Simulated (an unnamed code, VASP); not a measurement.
# Cross-check of GaAs between VASP and the unnamed code, part 2 of 2

Wanted: the spread between two codes on one cell, functional and k mesh. The cell is taken from a series of VASP runs on this material, whose earlier steps may have relaxed, scaled or displaced it; both programs get it as it stands.

VASP 6.6.1 and the unnamed code.

So far. Step 4 (Side by side): The walks stopped with -0.01 GPa left in the unnamed code and -0.01 GPa in VASP; each walk ends within a tolerance, so the volume difference is uncertain by about these residues over the bulk modulus, most in soft cells.

**5. The unnamed code: relaxation of cell and atoms, HSE06**

Level of this step: the unnamed code beside VASP: Kohn-Sham DFT, plane waves, HSE06 (unnamed code).

The relaxed volume is the usual yardstick between codes: its relative difference is about their pressure difference at one cell divided by the bulk modulus. The cell compared in this pair holds 45.18 Å³, against 47.46 Å³ for the pair before.

The cell is taken from a series of VASP runs on this material, whose earlier steps may have relaxed, scaled or displaced it; both programs get it as it stands.

File input.yaml:

```yaml
crystal:
  lattice:
    - [0.0, 2.82685, 2.82685]
    - [2.82685, 0.0, 2.82685]
    - [2.82685, 2.82685, 0.0]
  atoms:
    - { symbol: As, position: [0.75, 0.75, 0.75] }
    - { symbol: Ga, position: [0.0, 0.0, 0.0] }
hamiltonian:
  xc: { exchange: pbe, correlation: pbe, exx: { coeff: 0.25, omega: 0.2 } }
  pseudopotentials: { kind: paw }
kpoints:
  mp_grid: { grid: [6, 6, 6] }
scf:
  occupations: { method: gaussian, width: 0.03 }
relax:
  f_tol: 0.01
  max_steps: 60
  cell: { stress_tol: 0.05 }
output:
  forces: true
  stress: true
```

Command:

```console
> dft run input.yaml --threads 4 --pin off --max-ram 9216MiB --backend cpu --events-out ev --progress --plain --runs-dir out
```

Numbers of over 12 decimals in the logs are rounded to 6 here.

What it wrote:

```text
[...]
Crystal: 2 atoms, lattice volume = 45.179 Å³
Basis set: ecut = 420 eV, 893 PW (Γ), exchange–correlation on 54×54×54 points (8 copies of the dense FFT grid, shifted against one another)
Bands: 18, of which v1, the nominal top of the filled ones, is band 14 counted from 1 (13 counted from 0)
Symmetry: 24 space group operations
[...]
k-points: 16 of 216 (time reversal used)
[...]
guard bands above this table: 2 of the run's 18 bands. The solve was not asked for them (output.publish_guard_bands: true or output.eigenvalues: true publishes all)
--- Relaxed structure (3 steps of the walk, 3 accepted, 1 SCFs on fresh bases) ---
[...]
cell:  # Å, volume = 45.8576 Å³
    - [0, 2.840929, 2.840929]
    - [2.840929, 0, 2.840929]
    - [2.840929, 2.840929, 0]
  atoms:
    - { symbol: As, position: [0.75, 0.75, 0.75] }
    - { symbol: Ga, position: [0, 0, 0] }
[key lines of the parts left out:]
Free energy (F): -8641.589433 eV
Fermi energy:    8.227253 eV
P = ⅓ Tr σ = 0.0021 GPa (0.021 kbar)
```

Run time: 47 s. Hardware: 4 threads of Arm Neoverse V1, shared host; peak memory 1.5 GiB; 2.9 min of CPU time.

**6. VASP: relaxation of cell and atoms, HSE06**

The same cell, functional, mesh and smearing now go to VASP, with its own data sets and cutoff.

The run reads the wave functions of an earlier VASP run, which isn't shown here.

File INCAR:

```
SYSTEM = GaAs
PREC = Accurate
ENCUT = 450
EDIFF = 1E-07
NELM = 100
ISMEAR = 0
SIGMA = 0.03
LREAL = .FALSE.
ALGO = Normal
LHFCALC = .TRUE.
AEXX = 0.25
GGA = PE
HFSCREEN = 0.2
LASPH = .TRUE.
NBANDS = 15
PRECFOCK = Fast
LORBIT = 11
LWAVE = .FALSE.
LCHARG = .FALSE.
KPAR = 4
IBRION = 2
NSW = 50
ISIF = 3
EDIFFG = -0.002
```

File POSCAR:

```
GaAs
1.0
    0.0000000000      2.8268500000      2.8268500000
    2.8268500000      0.0000000000      2.8268500000
    2.8268500000      2.8268500000      0.0000000000
As Ga
1 1
Direct
    0.7500000000      0.7500000000      0.7500000000
    0.0000000000      0.0000000000      0.0000000000
```

File KPOINTS:

```
Automatic mesh
0
Gamma
6 6 6
0 0 0
```

Potentials, in the order of the species: As and Ga_d (PBE family, release 64).

Command:

```console
> mpirun -np 4 vasp_std
```

What it wrote:

```text
[banner, memory and clock lines left out]
running    4 mpi-ranks, on    1 nodes
[...]
LDA part: xc-table for (Slater+PW92), standard interpolation
 found WAVECAR, reading the header
 POSCAR, INCAR and KPOINTS ok, starting setup
[...]
reading WAVECAR
 the WAVECAR file was read successfully
 initial charge from wavefunction
 entering main loop
       N       E                     dE             d eps       ncg     rms          rms(c)
DAV:   1    -0.988477542888E+01   -0.98848E+01   -0.84020E-01   741   0.185E+01    0.213E+00
DAV:   2    -0.987820975593E+01    0.65657E-02   -0.61541E-02   632   0.403E+00    0.150E+00
DAV:   3    -0.987516765801E+01    0.30421E-02   -0.78310E-03   641   0.151E+00    0.897E-01
DAV:   4    -0.987454992499E+01    0.61773E-03   -0.12463E-03   635   0.378E-01    0.516E-01
[...]
DAV:   8    -0.987436297935E+01    0.38328E-05   -0.19568E-06   550   0.111E-02    0.534E-02
DAV:   9    -0.987436213237E+01    0.84698E-06   -0.80915E-07   550   0.575E-03    0.293E-02
DAV:  10    -0.987436205655E+01    0.75817E-07   -0.30622E-07   571   0.342E-03
   1 F= -.98743621E+01 E0= -.98743621E+01  d E =-.987436E+01
[... from here on, the cycles between the ionic steps are left out ...]
   2 F= -.98752470E+01 E0= -.98752470E+01  d E =-.884933E-03
   3 F= -.98757126E+01 E0= -.98757126E+01  d E =-.135058E-02
   4 F= -.98757116E+01 E0= -.98757116E+01  d E =-.134956E-02
   5 F= -.98757110E+01 E0= -.98757110E+01  d E =0.620264E-06
   6 F= -.98757128E+01 E0= -.98757128E+01  d E =-.113899E-05
[...]
reached required accuracy - stopping structural energy minimisation
```

From OUTCAR (step 6):

```text
  Total       -0.0029295     -0.0029295     -0.0029295      0.0000000      0.0000000      0.0000000
  in kB       -0.1027269     -0.1027269     -0.1027269      0.0000000      0.0000000      0.0000000
  external PRESSURE =      -0.1027269 kB  Pullay stress =       0.0000000 kB

 POSITION                                       TOTAL-FORCE (eV/Angst)
 -----------------------------------------------------------------------------------
      4.25619      4.25619      4.25619        -0.000000     -0.000000     -0.000000
      5.67492      5.67492      5.67492         0.000000      0.000000      0.000000
 -----------------------------------------------------------------------------------
    total drift:                               -0.000011     -0.000001     -0.000006

  FREE ENERGIE OF THE ION-ELECTRON SYSTEM (eV)
  ---------------------------------------------------
  free  energy   TOTEN  =        -9.8757127542 eV

  energy  without entropy=       -9.8757127542  energy(sigma->0) =       -9.87571275

[... 1 part as in an earlier step ...]

[... 3 further parts left out ...]
[key lines of the parts left out:]
E-fermi :   3.5400
```

**7. Side by side**

What differs besides the data sets and the points named for the pairs above, as far as they apply: exact exchange at q = 0 is treated differently, which shows on coarse meshes; VASP keeps PBE cores, the unnamed code makes them for the functional; VASP takes a coarser grid for exact exchange (PRECFOCK = Fast). Total energies have different zeros and are not compared.

Compared:

| quantity | unnamed code | VASP | difference |
| --- | --- | --- | --- |
| volume (Å³) | 45.86 | 45.69 | +0.37 % |
| edge a after relaxation, in the typed setting (Å) | 4.018 | 4.013 | +0.12 % |

The walks stopped with 0.00 GPa left in the unnamed code and -0.01 GPa in VASP; each walk ends within a tolerance, so the volume difference is uncertain by about these residues over the bulk modulus, most in soft cells.

**8. What came out**

```json
{"difference in volume (relaxation of cell and atoms, PBE)": "-0.17 %", "difference in volume (relaxation of cell and atoms, HSE06)": "0.37 %"}
```

The difference in volume is 0.37 % (relaxation of cell and atoms, HSE06), within the 1.2 % picked in this series as the mark of a large difference, as far as the stopping tolerances let one tell. Such differences can come from data sets, numerical settings and the points named under the comparisons, not from the functional's error against experiment.

[Lines on the potential files, build, host, timing and source positions are cut from VASP's logs without a mark.]

[Logs are printed without paths, hosts, clocks, repeated set-up lines and the standing remarks that a program may print on its own settings, such as how far it seeks lower states.]

[Hosts, paths, dates, database ids (printed as entryN), source tags and the programs' standing remarks are cut or masked in the printed files.]
